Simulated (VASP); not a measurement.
# SrSnP (P4/nmm) in VASP: notebook

SrSnP is run at these levels: PBEsol; tasks: single point.

All numbers are computed with VASP 6.6.1; they aren't measurements. Logs are shortened: lines on timing, memory, paths and dates and some standing lists are left out, and cuts for length are marked.

### Step 1. The cell of the first run

It takes space group P4/nmm (No. 129, tetragonal). The conventional cell has a = 4.140 Å, b = 4.140 Å, c = 8.522 Å, α = 90.00°, β = 90.00°, γ = 90.00°. Sr (site symmetry 4mm) has 5 P at 2.87 to 2.93 Å and 5 Sn at 3.24 to 3.75 Å within 3.8 Å. Within 3.3 Å of Sn (site symmetry 4mm) lie 1 P at 2.41 Å and 4 Sn at 3.06 Å and 1 Sr at 3.24 Å. P (site symmetry 4mm) has 1 Sn at 2.41 Å and 5 Sr at 2.87 to 2.93 Å within 3.2 Å.

### Step 2. Single point, PBEsol (24.34 Å³/atom)

Contents of INCAR:

```
  PREC = Accurate
  ENCUT = 520
  EDIFF = 1E-6
  ISMEAR = 0
  SIGMA = 0.1
  LREAL = F
  LASPH = T
  NELM = 60
  ALGO = Fast
  ISIF = 2
  LWAVE = F
  LCHARG = F
  GGA = PS
  NBANDS = 38
```

Contents of KPOINTS:

```
regular mesh
0
Gamma
  8 8 4
```

Contents of POSCAR:

```
SrSnP
1.0
    4.1398515030      0.0000000000      0.0000000000
    0.0000000000      4.1398515030      0.0000000000
    0.0000000000      0.0000000000      8.5217855327
Sr Sn P
2 2 2
Direct
    0.0000000000      0.5000000000      0.6725069315
    0.5000000000      0.0000000000      0.3274930685
    0.5000000000      0.0000000000      0.9472399132
    0.0000000000      0.5000000000      0.0527600868
    0.0000000000      0.5000000000      0.3359404160
    0.5000000000      0.0000000000      0.6640595840
```

Potentials or basis: VASP PAW PBE potentials, release 64 (Sr_sv, Sn_d, P).

On the command line:

```console
$ cat potpaw_PBE.64/Sr_sv/POTCAR potpaw_PBE.64/Sn_d/POTCAR potpaw_PBE.64/P/POTCAR > POTCAR
$ mpirun -np 1 vasp_std > vasp.out
```

OUTCAR:

```text
PREC = Accurate
   ENCUT = 520
   EDIFF = 1E-6
   ISMEAR = 0
   LREAL = F
   LASPH = T
   NELM = 60
   ISIF = 2
   GGA = PS

 ion  position               nearest neighbor table
   1  0.000  0.500  0.673-   5 2.87   6 2.93   6 2.93   6 2.93   6 2.93   4 3.24   3 3.75   3 3.75
                             3 3.75   3 3.75   2 4.15   2 4.15   2 4.15   2 4.15
   2  0.500  0.000  0.327-   6 2.87   5 2.93   5 2.93   5 2.93   5 2.93   3 3.24   4 3.75   4 3.75
                             4 3.75   4 3.75   1 4.15   1 4.15   1 4.15   1 4.15
   3  0.500  0.000  0.947-   6 2.41   4 3.06   4 3.06   4 3.06   4 3.06   2 3.24   1 3.75   1 3.75
                             1 3.75   1 3.75
   4  0.000  0.500  0.053-   5 2.41   3 3.06   3 3.06   3 3.06   3 3.06   1 3.24   2 3.75   2 3.75
                             2 3.75   2 3.75
   5  0.000  0.500  0.336-   4 2.41   1 2.87   2 2.93   2 2.93   2 2.93   2 2.93
   6  0.500  0.000  0.664-   3 2.41   2 2.87   1 2.93   1 2.93   1 2.93   1 2.93

  LATTYP: Found a simple tetragonal cell.
 ALAT       =     4.1398515030
 C/A-ratio  =     2.0584761377

  Lattice vectors:

 A1 = (   4.1398515030,   0.0000000000,   0.0000000000)
 A2 = (   0.0000000000,   4.1398515030,   0.0000000000)
 A3 = (   0.0000000000,   0.0000000000,   8.5217855327)

Analysis of symmetry for initial positions (statically):
=====================================================================
 Subroutine PRICEL returns:
 Original cell was already a primitive cell.

 Routine SETGRP: Setting up the symmetry group for a
 simple tetragonal supercell.

 Subroutine GETGRP returns: Found 16 space group operations
 (whereof  8 operations were pure point group operations)
 out of a pool of 16 trial point group operations.

The static configuration has the point symmetry D_2d.
 The point group associated with its full space group is D_4h.

Analysis of symmetry for dynamics (positions and initial velocities):
=====================================================================
 Subroutine PRICEL returns:
 Original cell was already a primitive cell.

 Routine SETGRP: Setting up the symmetry group for a
 simple tetragonal supercell.

 Subroutine GETGRP returns: Found 16 space group operations
 (whereof  8 operations were pure point group operations)
 out of a pool of 16 trial point group operations.

The dynamic configuration has the point symmetry D_2d.
 The point group associated with its full space group is D_4h.

 Subroutine INISYM returns: Found 16 space group operations
 (whereof  8 operations are pure point group operations),
 and found     1 'primitive' translations

----------------------------------------------------------------------------------------

                                     Primitive cell

  volume of cell :     146.0495

  direct lattice vectors                    reciprocal lattice vectors
     4.139851503  0.000000000  0.000000000     0.241554558  0.000000000  0.000000000
     0.000000000  4.139851503  0.000000000     0.000000000  0.241554558  0.000000000
     0.000000000  0.000000000  8.521785533     0.000000000  0.000000000  0.117346300

  length of vectors
     4.139851503  4.139851503  8.521785533     0.241554558  0.241554558  0.117346300

  position of ions in fractional coordinates (direct lattice)
     0.000000000  0.500000000  0.672506932
     0.500000000  0.000000000  0.327493068
     0.500000000  0.000000000  0.947239913
     0.000000000  0.500000000  0.052760087
     0.000000000  0.500000000  0.335940416
     0.500000000  0.000000000  0.664059584

  ion indices of the primitive-cell ions
   primitive index   ion index
                 1           1
                 2           2
                 3           3
                 4           4
                 5           5
                 6           6

----------------------------------------------------------------------------------------

 KPOINTS: regular mesh

Automatic generation of k-mesh.
 Grid dimensions read from file:
 generate k-points for:    8    8    4

 Generating k-lattice:

  Cartesian coordinates                     Fractional coordinates (reciprocal lattice)
     0.030194320  0.000000000  0.000000000     0.125000000  0.000000000  0.000000000
     0.000000000  0.030194320  0.000000000     0.000000000  0.125000000  0.000000000
     0.000000000  0.000000000  0.029336575     0.000000000  0.000000000  0.250000000

  Length of vectors
     0.030194320  0.030194320  0.029336575

  Shift w.r.t. Gamma in fractional coordinates (k-lattice)
     0.000000000  0.000000000  0.000000000

 Subroutine IBZKPT returns following result:
 ===========================================

 Found     45 irreducible k-points:

 Following reciprocal coordinates:
            Coordinates               Weight
  0.000000  0.000000  0.000000      1.000000
  0.125000  0.000000  0.000000      4.000000
  0.250000  0.000000  0.000000      4.000000
  0.375000  0.000000  0.000000      4.000000
  0.500000  0.000000  0.000000      2.000000
  0.125000  0.125000  0.000000      4.000000
[... 16 lines left out ...]
  0.375000  0.125000  0.250000     16.000000
  0.500000  0.125000  0.250000      8.000000
 [... further k-points ...]
   k-points           NKPTS =     45   k-points in BZ     NKDIM =     45   number of bands    NBANDS=     38
   number of dos      NEDOS =    301   number of ions     NIONS =      6
   total plane-waves  NPLWV =  65536
   dimension x,y,z NGX =    32 NGY =   32 NGZ =   64
   dimension x,y,z NGXF=    64 NGYF=   64 NGZF=  128
   ions per type =               2   2   2
   NGX,Y,Z   is equivalent  to a cutoff of  12.85, 12.85, 12.49 a.u.
   NGXF,Y,Z  is equivalent  to a cutoff of  25.70, 25.70, 24.97 a.u.
 SYSTEM =  unknown system
   PREC   = accura    normal or accurate (medium, high low for compatibility)
   ISTART =      0    job   : 0-new  1-cont  2-samecut
   ICHARG =      2    charge: 1-file 2-atom 10-const
   ISPIN  =      1    spin polarized calculation?
   LNONCOLLINEAR =      F non collinear calculations
   LSORBIT =      F    spin-orbit coupling
   LASPH  =      T    aspherical Exc in radial PAW
   ENCUT  =  520.0 eV  38.22 Ry    6.18 a.u.   7.70  7.70 15.84*2*pi/ulx,y,z
   NELM   =     60;   NELMIN=  2; NELMDL= -5     # of ELM steps
   EDIFF  = 0.1E-05   stopping-criterion for ELM
   LREAL  =      F    real-space projection
[... 7 lines left out ...]
   TEBEG  =    0.0;   TEEND  =   0.0 temperature during run
   PSTRESS=    0.0 pullay stress
   NELECT =      58.0000    total number of electrons
   NUPDOWN=      -1.0000    fix difference up-down
   EMIN   =  10.00;   EMAX   =-10.00  energy-range for DOS
   EFERMI =   0.00;   METHOD = LEGACY
   ISMEAR =     0;   SIGMA  =   0.10  broadening in eV -4-tet -1-fermi 0-gaus
   EFERMI_NEDOS =   21; number of points for ismear=-14 and -15
   IALGO  =     68    algorithm
   IMIX   =      4    mixing-type and parameters
     AMIX     =   0.40;   BMIX     =  1.00
     AMIX_MAG =   1.60;   BMIX_MAG =  1.00
  volume/ion in A,a.u.               =      24.34       164.27
  Fermi-wavevector in a.u.,A,eV,Ry     =   1.203328  2.273961 19.701221  1.447999
  Thomas-Fermi vector in A             =   2.339085
   LORBIT       =      0    0 simple, 1 ext, 2 COOP (PROOUT), +10 PAW based schemes
   GGA     = PS    functional components
   LHFCALC =     F    Hartree Fock is set to
   AEXX    =    0.0000 exact exchange contribution
   IVDW    =     0    specifies the selected vdW correction
   LEPSILON=     F    determine dielectric tensor
   LRPA    =     F    only Hartree local field effects (RPA)
 non-spin polarized calculation
 RMM-DIIS sequential band-by-band and
 Gauss-broadening in eV      SIGMA  =   0.10
  energy-cutoff  :      520.00
  volume of cell :      146.05
 maximum number of plane-waves:      3951
 NGX is ok and might be reduce to    32
   NGX = 15   NGY = 15   NGZ = 31

 number of electron      57.9999986 magnetization

 Free energy of the ion-electron system (eV)
  ---------------------------------------------------
  ext. energy  EPLUGINS =         0.00000000
  ---------------------------------------------------
  free energy    TOTEN  =       -27.84598822 eV

  energy without entropy =      -27.83716810  energy(sigma->0) =      -27.84157816

 E-fermi :   5.6949     XC(G=0): -10.1170

 val. band max:        5.6883246292   @ k =   0.2500   0.0000   0.0000
 cond. band min:       5.7039847791   @ k =   0.2500   0.1250   0.5000
 fundamental gap:      0.0156601498
 Fermi energy:         5.6948546944

 k-point     1 :       0.0000    0.0000    0.0000
  band No.  band energies     occupation
      1     -28.5598      2.00000
      2     -28.5404      2.00000
      3     -15.9504      2.00000
      4     -15.8526      2.00000
      5     -15.7892      2.00000
      6     -15.7380      2.00000
[... 30 lines left out ...]
     37      10.3652      0.00000
     38      10.4352      0.00000

 k-point     2 :       0.1250    0.0000    0.0000
  band No.  band energies     occupation
      1     -28.5576      2.00000
      2     -28.5396      2.00000
      3     -15.9428      2.00000
      4     -15.8430      2.00000
      5     -15.7948      2.00000
      6     -15.7518      2.00000
[... 30 lines left out ...]
     37      10.2935      0.00000
     38      10.3449      0.00000

 k-point     3 :       0.2500    0.0000    0.0000
  band No.  band energies     occupation
      1     -28.5519      2.00000
      2     -28.5381      2.00000
      3     -15.9201      2.00000
      4     -15.8191      2.00000
      5     -15.8061      2.00000
      6     -15.7718      2.00000
[... 30 lines left out ...]
     37      10.5606      0.00000
[... 781 lines left out ...]
 k-point    23 :       0.3750    0.1250    0.2500
  band No.  band energies     occupation
      1     -28.5434      2.00000
      2     -28.5366      2.00000
      3     -15.8766      2.00000
      4     -15.8178      2.00000
      5     -15.8080      2.00000
      6     -15.7749      2.00000
[... 30 lines left out ...]
     37      10.5062      0.00000
     38      11.2382      0.00000

 k-point    24 :       0.5000    0.1250    0.2500
  band No.  band energies     occupation
      1     -28.5385      2.00000
      2     -28.5385      2.00000
      3     -15.8400      2.00000
      4     -15.8400      2.00000
      5     -15.7978      2.00000
      6     -15.7978      2.00000
[... 30 lines left out ...]
     37      11.1082      0.00000
     38      11.1947      0.00000

 [... further k-points ...]

------------------------ aborting loop because EDIFF is reached ----------------------------------------

  FORCE on cell =-STRESS in cart. coord.  units (eV):
  Direction    XX          YY          ZZ          XY          YZ          ZX
  --------------------------------------------------------------------------------------
  -------------------------------------------------------------------------------------
  Total        7.0636492      7.0636492      7.0048002      0.0000000     -0.0000000      0.0000000
  in kB       77.4889150     77.4889150     76.8433351      0.0000000     -0.0000000      0.0000000
  external PRESSURE =      77.2737217 kB  Pullay stress =       0.0000000 kB

 VOLUME and BASIS-vectors are now :
 -----------------------------------------------------------------------------
  energy-cutoff  :      520.00
  volume of cell :      146.05
      direct lattice vectors                 reciprocal lattice vectors
     4.139851503  0.000000000  0.000000000     0.241554558  0.000000000  0.000000000
     0.000000000  4.139851503  0.000000000     0.000000000  0.241554558  0.000000000
     0.000000000  0.000000000  8.521785533     0.000000000  0.000000000  0.117346300

 POSITION                                       TOTAL-FORCE (eV/Angst)
 -----------------------------------------------------------------------------------
      0.00000      2.06993      5.73096         0.000000     -0.000000      0.009506
      2.06993      0.00000      2.79083         0.000000     -0.000000     -0.009506
      2.06993      0.00000      8.07218         0.000000     -0.000000     -0.011478
      0.00000      2.06993      0.44961         0.000000      0.000000      0.011478
      0.00000      2.06993      2.86281         0.000000      0.000000     -0.015776
      2.06993      0.00000      5.65897         0.000000      0.000000      0.015776
 -----------------------------------------------------------------------------------
    total drift:                                0.000000      0.000000      0.000000

  FREE ENERGIE OF THE ION-ELECTRON SYSTEM (eV)
  ---------------------------------------------------
  free  energy   TOTEN  =       -27.8459882232 eV

  energy  without entropy=      -27.8371680989  energy(sigma->0) =      -27.84157816
```

It took 17 min on 1 thread of Oxide Virtual Turin-like, shared host; peak memory 0.35 GiB.

What came out:

* Free energy: -27.8460 eV
* Pressure: 7.7 GPa
* Largest force: 0.016 eV/Å
* Band gap on the k mesh: zero (bands 29 and 30 overlap by 3.15 eV)

Forces in eV/Å, atoms in the order of the input:
```
Sr   0.000  0.000  0.010
Sr   0.000  0.000 -0.010
Sn   0.000  0.000 -0.011
Sn   0.000  0.000  0.011
P    0.000  0.000 -0.016
P    0.000  0.000  0.016
```

Levels at points of the mesh, in eV from the Fermi level:
```csv
k point,band 25,band 26,band 27,band 28,band 29,band 30,band 31,band 32,band 33,band 34
"(0.00, 0.00, 0.00)",-1.69,-1.17,-0.27,-0.27,-0.01,-0.01,0.83,1.92,3.05,4.02
"(0.50, 0.00, 0.00)",-2.13,-2.13,-1.72,-1.72,1.53,1.53,1.78,1.78,3.12,3.12
"(0.50, 0.50, 0.00)",-2.44,-2.44,-1.59,-1.59,-1.42,-1.42,2.77,2.77,2.91,2.91
"(0.00, 0.00, 0.50)",-1.59,-0.85,-0.60,-0.60,0.73,0.73,0.83,0.96,1.60,2.93
"(0.50, 0.00, 0.50)",-2.73,-2.73,-1.75,-1.75,1.73,1.73,2.14,2.14,2.67,2.67
"(0.50, 0.50, 0.50)",-1.94,-1.94,-1.70,-1.70,-0.41,-0.41,0.62,0.62,2.57,2.57
```

Caveat: the cell stands under pressure; the PAW data sets were made with another functional, which shifts forces and pressure a little; spin-orbit coupling is left out, which moves the levels of the heavy elements.

### Step 3. Single point, PBEsol (25.17 Å³/atom)

This run uses another cell than the first one, of 25.17 Å³/atom.

Contents of INCAR:

```
SYSTEM = SrSnP
PREC = Accurate
ENCUT = 520
EDIFF = 1E-6
ISMEAR = 0
SIGMA = 0.1
LREAL = .FALSE.
LASPH = .TRUE.
NELM = 60
ALGO = Fast
ISIF = 2
LWAVE = .FALSE.
LCHARG = .TRUE.
GGA = PS
LELF = .TRUE.
LVHAR = .TRUE.
NBANDS = 38
```

Contents of KPOINTS:

```
Automatic mesh
0
G
  8 8 4
  0 0 0
```

Contents of POSCAR:

```
SrSnP
1.0
    4.1867292758      0.0000000000      0.0000000000
    0.0000000000      4.1867292758      0.0000000000
    0.0000000000      0.0000000000      8.6160674120
Sr Sn P
2 2 2
Direct
    0.0000000000      0.5000000000      0.6708930995
    0.5000000000      0.0000000000      0.3291069005
    0.5000000000      0.0000000000      0.9477533167
    0.0000000000      0.5000000000      0.0522466833
    0.0000000000      0.5000000000      0.3336980211
    0.5000000000      0.0000000000      0.6663019789
```

Potentials or basis: VASP PAW PBE potentials, release 64 (Sr_sv, Sn_d, P).

On the command line:

```console
$ cat potpaw_PBE.64/Sr_sv/POTCAR potpaw_PBE.64/Sn_d/POTCAR potpaw_PBE.64/P/POTCAR > POTCAR
$ mpirun -np 1 vasp_std > vasp.out
```

Wall time 12 min (1 thread of Oxide Virtual Turin-like, shared host); peak memory 0.37 GiB.

Results (log left out):

* Free energy: -28.0501 eV
* Pressure: 5.4 GPa
* Largest force: 0.012 eV/Å
* Band gap on the k mesh: zero (bands 29 and 30 overlap by 3.15 eV)

Forces in eV/Å, atoms in the order of the input:
```
Sr   0.000  0.000  0.009
Sr   0.000  0.000 -0.009
Sn   0.000  0.000 -0.008
Sn   0.000  0.000  0.008
P    0.000  0.000 -0.012
P    0.000  0.000  0.012
```

Levels at points of the mesh, in eV from the Fermi level:
```csv
k point,band 27,band 28,band 29,band 30,band 31,band 32
"(0.00, 0.00, 0.00)",-0.33,-0.33,0.01,0.01,0.89,1.97
"(0.50, 0.00, 0.00)",-1.68,-1.68,1.50,1.50,1.70,1.70
"(0.50, 0.50, 0.00)",-1.54,-1.54,-1.47,-1.47,2.71,2.71
"(0.00, 0.00, 0.50)",-0.62,-0.62,0.69,0.69,0.80,1.02
"(0.50, 0.00, 0.50)",-1.70,-1.70,1.68,1.68,2.11,2.11
"(0.50, 0.50, 0.50)",-1.71,-1.71,-0.45,-0.45,0.69,0.69
```

Caveat: the cell stands under pressure; the PAW data sets were made with another functional, which shifts forces and pressure a little; spin-orbit coupling is left out, which moves the levels of the heavy elements.
